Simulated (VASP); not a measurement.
# A VASP study of TaTeS (BLYP): structure first, properties next

What structure does TaTeS take at this level, and what are its properties? The steps: relaxing cell and atoms (BLYP), second relaxation, density, ELF and potential (BLYP), bands along the symmetry lines (BLYP), density of states (BLYP), elastic tensor by finite strains (BLYP), volume scan with BLYP and fit for BLYP. The cell is invented: it takes the structure of a Materials Project entry for TaSeS (space group 156 there), with some of its atoms replaced by other elements, volume scaled by an estimate. It may not be a known or stable phase.

Program: VASP 6.6.1. Level of theory: BLYP; plane waves and PAW (Ta_pv, Te, S); invented cell. Results are calculated unless marked as measured.

This is a report of a sequence of runs, with most program output left out.

## Step 1: The starting structure

Before any relaxation, the start is as follows. It takes space group P3m1 (No. 156, trigonal). The conventional cell has a = 3.573 Å, b = 3.573 Å, c = 6.660 Å, α = 90.00°, β = 90.00°, γ = 120.00°. Ta has 3 S at 2.59 Å and 3 Te at 2.72 Å nearest. Te has 3 Ta at 2.72 Å nearest. Nearest to S lie 3 Ta at 2.59 Å. It derives from TaSeS. it takes the structure of a Materials Project entry for TaSeS (space group 156 there), with some of its atoms replaced by other elements, volume scaled by an estimate. Farther neighbours and most contacts between anions are not listed.

Structure file:

```cif
data_structure
_symmetry_space_group_name_H-M 'P 1'
_symmetry_Int_Tables_number 1
_cell_length_a 3.5730
_cell_length_b 3.5730
_cell_length_c 6.6603
_cell_angle_alpha 90.000
_cell_angle_beta 90.000
_cell_angle_gamma 120.000
_cell_volume 73.63
loop_
_atom_site_label
_atom_site_type_symbol
_atom_site_fract_x
_atom_site_fract_y
_atom_site_fract_z
_atom_site_occupancy
Ta1 Ta 0.00000 0.00000 0.01060 1
Te2 Te 0.66667 0.33333 0.74391 1
S3 S 0.33333 0.66667 0.24549 1
```

## Step 2: Relaxing cell and atoms (BLYP)

The start need not lie at this functional's minimum. ISIF = 3 frees volume, shape and positions, and EDIFFG sets the threshold on forces and stress at which the search stops. BLYP comes from molecular chemistry and underbinds dense solids.

Contents of INCAR:

```
SYSTEM = TaTeS
PREC = Accurate
ENCUT = 400
EDIFF = 1E-06
NELM = 100
ISMEAR = -1
SIGMA = 0.05
LREAL = .FALSE.
ALGO = Normal
GGA = B5
ALDAX = 1
AGGAX = 1
AGGAC = 1
ALDAC = 0
NBANDS = 17
LORBIT = 11
LWAVE = .FALSE.
LCHARG = .FALSE.
IBRION = 2
NSW = 60
ISIF = 3
EDIFFG = -0.01
```

Contents of POSCAR:

```
TaTeS
1.0
    3.5729720000      0.0000000000      0.0000000000
   -1.7864860000      3.0942840000      0.0000000000
    0.0000000000      0.0000000000      6.6602550000
Ta Te S
1 1 1
Direct
    0.0000000000      0.0000000000      0.0105970000
    0.6666666700      0.3333333300      0.7439080000
    0.3333333300      0.6666666700      0.2454950000
```

Contents of KPOINTS:

```
Automatic mesh
0
Gamma
9 9 4
0 0 0
```

PAW data sets: Ta_pv, Te and S (PBE family, release 64).

On the command line:

```bash
> mpirun -np 1 vasp_std
```

Run time: 11 min. Hardware: 1 MPI rank of Intel Xeon 6975P-C (Granite Rapids), shared host; peak memory 0.21 GiB.

The relaxation used up its NSW steps before forces and stress met EDIFFG.

## Step 3: Second relaxation

The basis stayed that of the start cell while the cell moved. A rerun from the cell reached resets it; the error of the finite cutoff stays. The mesh changes with the cell too.

INCAR is that of step 2.

Contents of POSCAR:

```
TaTeS
1.0
    3.6565898175      0.0000000000      0.0000000000
   -1.8282949087      3.1666991194      0.0000000000
    0.0000000000      0.0000000000      7.8125031665
Ta Te S
1 1 1
Direct
    0.0000000000      0.0000000000      0.0237078949
    0.6666666700      0.3333333300      0.7767648062
    0.3333333300      0.6666666700      0.1995272989
```

Contents of KPOINTS:

```
Automatic mesh
0
Gamma
8 8 4
0 0 0
```

On the command line:

```bash
> mpirun -np 1 vasp_std
```

Wall time 6.7 min (1 MPI rank); peak memory 0.2 GiB.

This run has no spin polarisation. Its electron count is odd, so without a moment it is a metal by construction. The k-mesh is coarse for a metal. The bonds form layers, held to each other by dispersion, which BLYP lacks, so the spacing between them is unreliable. The PAW data sets were made with PBE, which is usual practice but a small mismatch for other functionals. After so large a change of volume the plane waves of the start cell no longer fit, so the final stress carries a basis-set error. The run keeps the 6 symmetry operations of its start, so it cannot find a distortion of lower symmetry.

The steps of the relaxation (22 of 33):

```csv
step,energy less that of the first step (eV),largest force (eV/Å),pressure (GPa),volume (Å³)
1,0.0000,0.1173,0.00,90.46
3,-0.0005,0.0199,-0.02,90.46
4,-0.0005,0.0186,-0.01,90.46
6,-0.0006,0.0033,0.06,90.42
7,-0.0006,0.0037,0.07,90.43
9,-0.0007,0.0061,0.09,90.56
10,-0.0008,0.0095,0.10,90.73
12,-0.0010,0.0206,0.12,91.13
13,-0.0011,0.0292,0.09,91.29
15,-0.0013,0.0810,-0.18,92.25
16,-0.0014,0.0807,-0.18,92.32
18,-0.0017,0.0843,-0.21,92.94
19,-0.0022,0.0875,-0.25,93.76
21,-0.0033,0.0793,-0.33,98.73
22,-0.0040,0.0596,-0.13,99.38
24,-0.0045,0.0395,0.06,100.46
25,-0.0047,0.0460,0.02,101.05
27,-0.0047,0.0511,0.01,101.10
28,-0.0047,0.0482,0.01,101.07
30,-0.0047,0.0382,-0.10,101.40
31,-0.0048,0.0110,-0.07,101.28
33,-0.0048,0.0064,0.00,101.16
```

```csv
"conventional cell, symmetrised",before,after,change
a (Å),3.657,3.655,-0.0 %
b (Å),3.657,3.655,-0.0 %
c (Å),7.813,8.742,+11.9 %
volume (Å³/atom),30.15,33.72,+11.8 %
```

The atoms that moved most (Å, as changes of fractional coordinates times the final cell):

```csv
atom,dx,dy,dz,length
Te2,0.000,0.000,0.205,0.205
S3,0.000,0.000,-0.189,0.189
Ta1,0.000,0.000,-0.016,0.016
```

The relaxed structure:

```xyz
3
Lattice="3.6554 0.0000 0.0000 -1.8277 3.1657 0.0000 0.0000 0.0000 8.7419" Properties=species:S:1:pos:R:3 pbc="T T T"
Ta    0.0000    0.0000    0.1911
Te    1.8277    1.0552    6.9953
S     0.0000    2.1104    1.5554
```

Numbers from this step:

* electrons: 23
* bands: 17
* irreducible k-points: 35
* symmetry operations: 6
* free energy (TOTEN): -18.51 eV
* energy at zero smearing: -18.50 eV
* Fermi energy: 3.279 eV
* pressure: 0.003811 GPa
* metallic: yes
* SCF cycles over all ionic steps: 207

It ends with a largest force of 0.006 eV/Å and a pressure of 0.00 GPa.

## Step 4: Density, ELF and potential (BLYP)

A single point on the relaxed cell gives a clean self-consistent state, with density, ELF and potential written out.

Changes to INCAR since step 3:

```diff
@@ -17,6 +17,5 @@
 LWAVE = .FALSE.
-LCHARG = .FALSE.
-IBRION = 2
-NSW = 60
-ISIF = 3
-EDIFFG = -0.01
+LCHARG = .TRUE.
+ISIF = 2
+LELF = .TRUE.
+LVHAR = .TRUE.
```

Contents of POSCAR:

```
TaTeS
1.0
    3.6553896735      0.0000000000      0.0000000000
   -1.8276948367      3.1656597650      0.0000000000
    0.0000000000      0.0000000000      8.7418957160
Ta Te S
1 1 1
Direct
    0.0000000000      0.0000000000      0.0218637204
    0.6666666700      0.3333333300      0.8002057846
    0.3333333300      0.6666666700      0.1779304949
```

Contents of KPOINTS:

```
Automatic mesh
0
Gamma
8 8 3
0 0 0
```

On the command line:

```bash
> mpirun -np 1 vasp_std
```

Wall time 24 s (1 MPI rank); peak memory 0.19 GiB.

This step gave:

- SCF cycles: 15
- irreducible k-points: 25
- free energy (TOTEN): -18.52 eV
- Fermi energy: 3.278 eV
- pressure: 0.02259 GPa

Valence electrons inside each PAW sphere by angular momentum. Sphere charges, by row:

```csv
atom,s (e),p (e),d (e),tot (e)
Ta1,0.28,6.139,2.259,8.678
Te2,1.4,2.001,0.046,3.446
S3,1.353,2.383,0,3.736
```

Valence density in the ac plane at fractional y = 0.000, with atoms of Ta within 0.2 Å of it. It is the smooth field of the valence electrons, not physical close to the nuclei.

Ten steps, logarithmic in the rise over the least value, from '_' (0.0 e/Å³) to '@' (4.2 e/Å³), each cell a mean:
```
@@%%%%**==----------==**%%@@
##**++======------====++****
============================
------================------
::::----======++======----::
..::::----==========----::::
......::------==----::::....
____....::::::::::::::....__
________..............______
____________________________
____________________________
____________________________
____________________________
____________________________
____________________________
____________....____________
______......::::::......____
......::::--------::::......
::::::::--========----::::::
--------======++======------
++++++==================++++
%%%%##++==============**##%%
@@@@%%**++==------==++##@@@@
@@@@@@##++----------++##@@@@
```
Columns run along a (3.7 Å), rows up along c (8.7 Å). Atoms in or near the plane, at fractional coordinates: Ta at (0.00, 0.02).

ELF in the ac plane at fractional y = 0.000, with atoms of Ta within 0.2 Å of it. It is the smooth field of the valence electrons, not physical close to the nuclei.

Values, 24 rows by 14 columns, each cell a mean:
```
0.22 0.33 0.45 0.35 0.20 0.23 0.33 0.35 0.30 0.21 0.22 0.40 0.43 0.29
0.34 0.35 0.33 0.28 0.34 0.47 0.55 0.56 0.53 0.44 0.32 0.29 0.34 0.35
0.17 0.19 0.27 0.43 0.58 0.67 0.70 0.70 0.70 0.66 0.55 0.37 0.24 0.18
0.17 0.22 0.35 0.55 0.68 0.74 0.75 0.75 0.75 0.73 0.66 0.49 0.31 0.20
0.15 0.19 0.33 0.54 0.69 0.76 0.79 0.79 0.78 0.75 0.67 0.47 0.29 0.18
0.09 0.12 0.24 0.48 0.67 0.77 0.82 0.83 0.81 0.75 0.64 0.40 0.21 0.11
0.04 0.07 0.16 0.38 0.61 0.75 0.82 0.83 0.81 0.73 0.56 0.30 0.13 0.06
0.02 0.04 0.09 0.26 0.48 0.66 0.76 0.78 0.74 0.62 0.44 0.20 0.07 0.03
0.01 0.02 0.05 0.15 0.31 0.49 0.61 0.64 0.58 0.45 0.27 0.10 0.04 0.02
0.01 0.01 0.02 0.07 0.15 0.27 0.37 0.40 0.35 0.24 0.13 0.05 0.02 0.01
0.00 0.00 0.01 0.02 0.05 0.09 0.12 0.13 0.11 0.07 0.04 0.02 0.01 0.00
0.00 0.00 0.00 0.00 0.01 0.01 0.01 0.01 0.01 0.01 0.00 0.00 0.00 0.00
0.00 0.00 0.00 0.00 0.00 0.00 0.00 0.00 0.00 0.00 0.00 0.00 0.00 0.00
0.00 0.00 0.00 0.00 0.01 0.01 0.01 0.02 0.01 0.01 0.01 0.00 0.00 0.00
0.00 0.00 0.01 0.02 0.04 0.08 0.12 0.13 0.11 0.07 0.03 0.01 0.01 0.00
0.01 0.01 0.02 0.06 0.13 0.24 0.33 0.35 0.30 0.21 0.11 0.04 0.02 0.01
0.03 0.03 0.06 0.14 0.27 0.43 0.53 0.56 0.51 0.39 0.24 0.11 0.05 0.03
0.06 0.08 0.12 0.26 0.43 0.59 0.67 0.69 0.65 0.55 0.40 0.21 0.11 0.07
0.11 0.13 0.20 0.38 0.56 0.68 0.73 0.73 0.72 0.66 0.53 0.31 0.18 0.12
0.12 0.14 0.20 0.38 0.58 0.70 0.74 0.74 0.73 0.68 0.54 0.31 0.18 0.13
0.27 0.26 0.23 0.27 0.45 0.63 0.70 0.71 0.69 0.59 0.40 0.24 0.24 0.27
0.33 0.39 0.41 0.29 0.27 0.43 0.57 0.59 0.54 0.38 0.25 0.34 0.42 0.37
0.05 0.15 0.37 0.37 0.21 0.23 0.36 0.40 0.33 0.20 0.24 0.41 0.32 0.11
0.01 0.07 0.31 0.37 0.20 0.15 0.24 0.27 0.21 0.14 0.23 0.40 0.25 0.04
```
Columns run along a (3.7 Å), rows up along c (8.7 Å). Atoms in or near the plane, at fractional coordinates: Ta at (0.00, 0.02).

Electrostatic potential energy in the ac plane at fractional y = 0.000, with atoms of Ta within 0.2 Å of it. With pseudopotentials it is smooth inside the atoms' cores, unlike the true potential.

Ten even steps from '_' (-22 eV) to '@' (4 eV), each cell a mean:
```
____..--++##%%%%%%**==::..__
::::--++**##%%%%%%##**==--::
++****##################**++
%%%%%%%%##**++++****##%%%%%%
@@@@%%%%##**====++**##%%%%@@
@@@@@@%%##**++++****##%%@@@@
@@@@@@%%%%########%%%%@@@@@@
@@@@@@@@@@%%%%%%%%%%@@@@@@@@
@@@@@@@@@@@@@@@@@@@@@@@@@@@@
@@@@@@@@@@@@@@@@@@@@@@@@@@@@
@@@@@@@@@@@@@@@@@@@@@@@@@@@@
@@@@@@@@@@@@@@@@@@@@@@@@@@@@
@@@@@@@@@@@@@@@@@@@@@@@@@@@@
@@@@@@@@@@@@@@@@@@@@@@@@@@@@
@@@@@@@@@@@@@@@@@@@@@@@@@@@@
@@@@@@@@@@@@@@@@@@@@@@@@@@@@
@@@@@@@@@@@@@@@@@@@@@@@@@@@@
@@@@@@@@@@@@%%%%@@@@@@@@@@@@
%%@@@@@@%%%%####%%%%%%@@@@%%
######%%%%########%%%%%%####
----==**##############++==--
__..::--++##%%%%%%##++--....
______::==##%%%%##**==..____
______::==**%%%%##**--..____
```
Columns run along a (3.7 Å; values clipped at the 3rd and 97th percentile), rows up along c (8.7 Å). Atoms in or near the plane, at fractional coordinates: Ta at (0.00, 0.02).

In this run the pressure is 0.02 GPa, small enough to go on.

## Step 5: Bands along the symmetry lines (BLYP)

Levels along the symmetry lines show where the bands peak and cross; KPOINTS_OPT computes them in the converged potential.

Changes to INCAR since step 4:

```diff
@@ -14,8 +14,5 @@
 ALDAC = 0
-NBANDS = 17
+NBANDS = 24
 LORBIT = 11
 LWAVE = .FALSE.
-LCHARG = .TRUE.
-ISIF = 2
-LELF = .TRUE.
-LVHAR = .TRUE.
+LCHARG = .FALSE.
```

POSCAR is that of step 4.

KPOINTS is that of step 4.

Contents of KPOINTS_OPT:

```
Line mode
16
Line-mode
Reciprocal
  0.00000000   0.00000000   0.00000000 GAMMA
  0.50000000   0.00000000   0.00000000 M

  0.50000000   0.00000000   0.00000000 M
  0.33333333   0.33333333   0.00000000 K

  0.33333333   0.33333333   0.00000000 K
  0.00000000   0.00000000   0.00000000 GAMMA

  0.00000000   0.00000000   0.00000000 GAMMA
  0.00000000   0.00000000   0.50000000 A

  0.00000000   0.00000000   0.50000000 A
  0.50000000   0.00000000   0.50000000 L

  0.50000000   0.00000000   0.50000000 L
  0.33333333   0.33333333   0.50000000 H

  0.33333333   0.33333333   0.50000000 H
  0.00000000   0.00000000   0.50000000 A

  0.50000000   0.00000000   0.50000000 L
  0.50000000   0.00000000   0.00000000 M

  0.33333333   0.33333333   0.00000000 K
  0.33333333   0.33333333   0.50000000 H
```

On the command line:

```bash
> mpirun -np 1 vasp_std
```

Run time: 80 s. Hardware: 1 MPI rank; peak memory 0.21 GiB.

Spin-orbit coupling is off here; with elements this heavy it splits and shifts levels by tenths of an eV or more.

This step gave:

```
SCF cycles : 14
bands      : 24
pressure   : 0.02156 GPa
```

Electronic bands along the path, in eV, zero at the Fermi level; # counts the bands kept:

```csv
point,#3,#4,#5,#6,#7,#8,#9,#10
Γ,-3.75,-2.47,-0.03,-0.03,0.21,0.21,0.53,3.26
0.47 of the way,-3.63,-3.03,-1.95,-1.15,-0.24,1.16,1.29,2.96
M,-3.71,-3.69,-2.59,-1.33,-0.66,1.57,1.81,3.06
0.47 of the way,-3.83,-3.59,-2.67,-2.56,0.11,1.47,1.58,2.94
K,-4.42,-3.31,-3.26,-2.90,0.87,1.02,1.16,3.07
0.53 of the way,-3.80,-3.13,-2.08,-1.76,0.11,0.86,1.61,2.81
Γ,-3.75,-2.47,-0.03,-0.03,0.21,0.21,0.53,3.26
0.47 of the way,-3.75,-2.55,-0.03,-0.03,0.21,0.21,0.58,3.48
A,-3.75,-2.64,-0.03,-0.03,0.21,0.21,0.64,3.68
0.47 of the way,-3.63,-3.03,-2.02,-1.15,-0.25,1.26,1.29,2.83
L,-3.71,-3.69,-2.55,-1.32,-0.68,1.58,1.80,3.12
0.47 of the way,-3.84,-3.59,-2.65,-2.55,0.08,1.47,1.56,2.97
H,-4.43,-3.32,-3.24,-2.90,0.87,1.00,1.11,3.13
0.47 of the way,-3.95,-3.38,-2.29,-1.94,0.08,0.88,1.76,2.77
A,-3.75,-2.64,-0.03,-0.03,0.21,0.21,0.64,3.68
jump to L,-3.71,-3.69,-2.55,-1.32,-0.68,1.58,1.80,3.12
0.47 of the way,-3.71,-3.69,-2.57,-1.33,-0.67,1.57,1.81,3.09
M,-3.71,-3.69,-2.59,-1.33,-0.66,1.57,1.81,3.06
jump to K,-4.42,-3.31,-3.26,-2.90,0.87,1.02,1.16,3.07
0.47 of the way,-4.42,-3.31,-3.25,-2.90,0.87,1.01,1.14,3.09
H,-4.43,-3.32,-3.24,-2.90,0.87,1.00,1.11,3.13
```

Of the projections kept (Ta, Te, S), the largest for each band there; the rest of the weight can lie on other orbitals:

```csv
point,#3,#4,#5,#6,#7,#8,#9,#10
Γ,Ta 0.48,Te 0.53,Ta 0.97,Ta 0.97,Te 0.62,Te 0.62,Ta 0.79,Ta 0.45
M,S 0.55,S 0.56,Te 0.66,Te 0.67,Ta 0.78,Ta 0.99,Ta 0.97,Ta 0.69
K,Te 0.57,Te 0.47,S 0.65,Te 0.64,Ta 0.98,Ta 0.80,Ta 0.80,Ta 0.84
Γ,Ta 0.48,Te 0.53,Ta 0.97,Ta 0.97,Te 0.62,Te 0.62,Ta 0.79,Ta 0.45
A,Ta 0.48,Te 0.54,Ta 0.97,Ta 0.97,Te 0.62,Te 0.62,Ta 0.80,Ta 0.50
L,S 0.54,S 0.56,Te 0.66,Te 0.67,Ta 0.78,Ta 0.99,Ta 0.97,Ta 0.66
```

There is no gap at this level.

## Step 6: Density of states (BLYP)

Here the states are counted by energy and projected on the atoms. The mesh is finer than in the run before.

Changes to INCAR since step 5:

```diff
@@ -5,3 +5,3 @@
 NELM = 100
-ISMEAR = -1
+ISMEAR = -5
 SIGMA = 0.05
@@ -18 +18,2 @@
 LCHARG = .FALSE.
+NEDOS = 2001
```

POSCAR is that of step 5.

Contents of KPOINTS:

```
Automatic mesh
0
Gamma
12 12 5
0 0 0
```

On the command line:

```bash
> mpirun -np 1 vasp_std
```

The job ended after 68 s (1 MPI rank; peak memory 0.26 GiB).

On this mesh force components of up to 0.15 eV/Å appear, so the relaxed positions are not converged with the sampling. The DOS at the Fermi level is high for the number of transition-metal atoms. It is one value on this mesh and may be a narrow spike; if it stands, a magnetic instability is possible, which a run without spin can't show. With tetrahedra the forces and stress of a metal are not exact derivatives of the energy.

This step gave:

```yaml
scf_cycles: 15
irreducible_k_points: 81
fermi_energy: 3.300 eV
pressure: 0.01660 GPa
dos_at_the_fermi_level: 2.757 states/eV/cell
```

The density of states has structure finer than the step of the table below, so its rows give means over 1 eV, whole bins alone (the curve runs from -12.0 to 5.86 eV). Peaks (eV: height): total -4.5: 9.48, -3.7: 17.5, 1.7: 13.1, 2.9: 8.49; Ta d -3.7: 3.86, 1.5: 3.54, 1.7: 9.50, 2.9: 4.23; S p -5.0: 0.952, -4.5: 1.76, -3.7: 5.61; Te p -4.5: 1.81, -3.7: 0.866, -2.6: 1.61, 3.6: 0.705; Te s -11.0: 2.15.

States under -12.0 eV and over 5.9 eV are left out. Table of density of states by energy, zero at the Fermi level; means over each step; values in states/eV/cell:

```csv
energy (eV),total,Ta d,S p,Te p,Te s
-11,1.26,0.0246,6.7e-4,0.00862,0.830
-10,0,0,0,0,0
-9,0,0,0,0,0
-8,0,0,0,0,0
-7,0,0,0,0,0
-6,0.512,0.0390,0.0987,0.0519,0.00521
-5,2.35,0.207,0.490,0.249,0.0328
-4,4.60,0.817,1.27,0.381,0.0191
-3,1.81,0.212,0.242,0.439,0.0217
-2,2.24,0.261,0.251,0.633,0.0251
-1,0.825,0.257,0.0474,0.180,0.00254
0,1.96,0.975,0.133,0.121,0.00328
1,2.70,1.46,0.135,0.262,0.0106
2,1.46,1.02,0.0298,0.0614,0.00291
3,2.69,1.19,0.207,0.141,0.0202
4,1.71,0.617,0.105,0.131,0.0276
5,2.13,0.255,0.116,0.117,0.0423
```

Force by atom:

```csv
atom,x (eV/Å),y (eV/Å),z (eV/Å),size
Ta1,0.000,0.000,-0.146,0.146
Te2,0.000,0.000,0.085,0.085
S3,0.000,0.000,0.061,0.061
```

The finer mesh and the other smearing move the Fermi level by +0.02 eV from the 8×8×3 run, a small shift, which tests the Fermi level alone. Of the states within 0.3 eV of the Fermi level, the largest shares in the PAW spheres are Ta d 50 %, S p 7 % and Te p 6 %. The rest lies in smaller channels or between the spheres.

## Step 7: Elastic tensor by finite strains (BLYP)

IBRION = 6 with ISIF = 3 strains the cell both ways at fixed fractional positions, and adds the ions' share afterwards from the force constants. Stress converges slowly with the basis, so the cutoff is raised.

Contents of INCAR:

```
SYSTEM = TaTeS
PREC = Accurate
ENCUT = 500
EDIFF = 1E-07
NELM = 100
ISMEAR = -1
SIGMA = 0.05
LREAL = .FALSE.
ALGO = Normal
GGA = B5
ALDAX = 1
AGGAX = 1
AGGAC = 1
ALDAC = 0
NBANDS = 17
LORBIT = 11
LWAVE = .FALSE.
LCHARG = .FALSE.
IBRION = 6
NFREE = 2
POTIM = 0.015
ISIF = 3
NSW = 1
```

POSCAR is that of step 6.

Contents of KPOINTS:

```
Automatic mesh
0
Gamma
8 8 3
0 0 0
```

On the command line:

```bash
> mpirun -np 1 vasp_std
```

The job ended after 34 s (1 MPI rank).

The run ended with an error.

VASP's message: “RE_READ_KPOINTS: the new IBZ does not contain all k-points of the original IBZ.”. No number of this run is used.

## Step 8: Volume scan with BLYP, volume scale 0.94

An equation of state needs energies on both sides of the minimum, all on one mesh and cutoff.

Contents of INCAR:

```
SYSTEM = TaTeS
PREC = Accurate
ENCUT = 400
EDIFF = 1E-06
NELM = 100
ISMEAR = -1
SIGMA = 0.05
LREAL = .FALSE.
ALGO = Normal
GGA = B5
ALDAX = 1
AGGAX = 1
AGGAC = 1
ALDAC = 0
NBANDS = 17
LORBIT = 11
LWAVE = .FALSE.
LCHARG = .FALSE.
ISIF = 2
```

Contents of POSCAR:

```
TaTeS
1.0
    3.5807689461      0.0000000000      0.0000000000
   -1.7903844730      3.1010363307      0.0000000000
    0.0000000000      0.0000000000      8.5634396072
Ta Te S
1 1 1
Direct
    0.0000000000      0.0000000000      0.0218637204
    0.6666666700      0.3333333300      0.8002057846
    0.3333333300      0.6666666700      0.1779304949
```

KPOINTS is that of step 7.

On the command line:

```bash
> mpirun -np 1 vasp_std
```

Run time: 19 s. Hardware: 1 MPI rank; peak memory 0.19 GiB.

The scan keeps the cell's shape and the fractional positions fixed.

Numbers from this step:

```
SCF cycles              : 14
bands                   : 17
irreducible k-points    : 25
free energy (TOTEN)     : -18.43 eV
energy at zero smearing : -18.42 eV
Fermi energy            : 3.763 eV
pressure                : 4.549 GPa
```

Force by atom:

```csv
atom,x (eV/Å),y (eV/Å),z (eV/Å),size
Ta1,0.000,0.000,0.059,0.059
Te2,0.000,0.000,-0.871,0.871
S3,0.000,0.000,0.812,0.812
```

The pressure here is 4.55 GPa.

[end of part 1 of 2]

[Lines on the potential files, build, host, timing and source positions are cut from VASP's logs without a mark.]

[Logs are printed without paths, hosts, clocks, repeated set-up lines and the standing remarks that a program may print on its own settings, such as how far it seeks lower states.]

[Hosts, paths, dates, database ids (printed as entryN), source tags and the programs' standing remarks are cut or masked in the printed files.]

[A measured line is paired with the nearest computed mode of its activity, which favours agreement.]

[In band tables of VASP the shares of atoms and orbitals are scaled to a sum of 1 inside the atoms' spheres.]
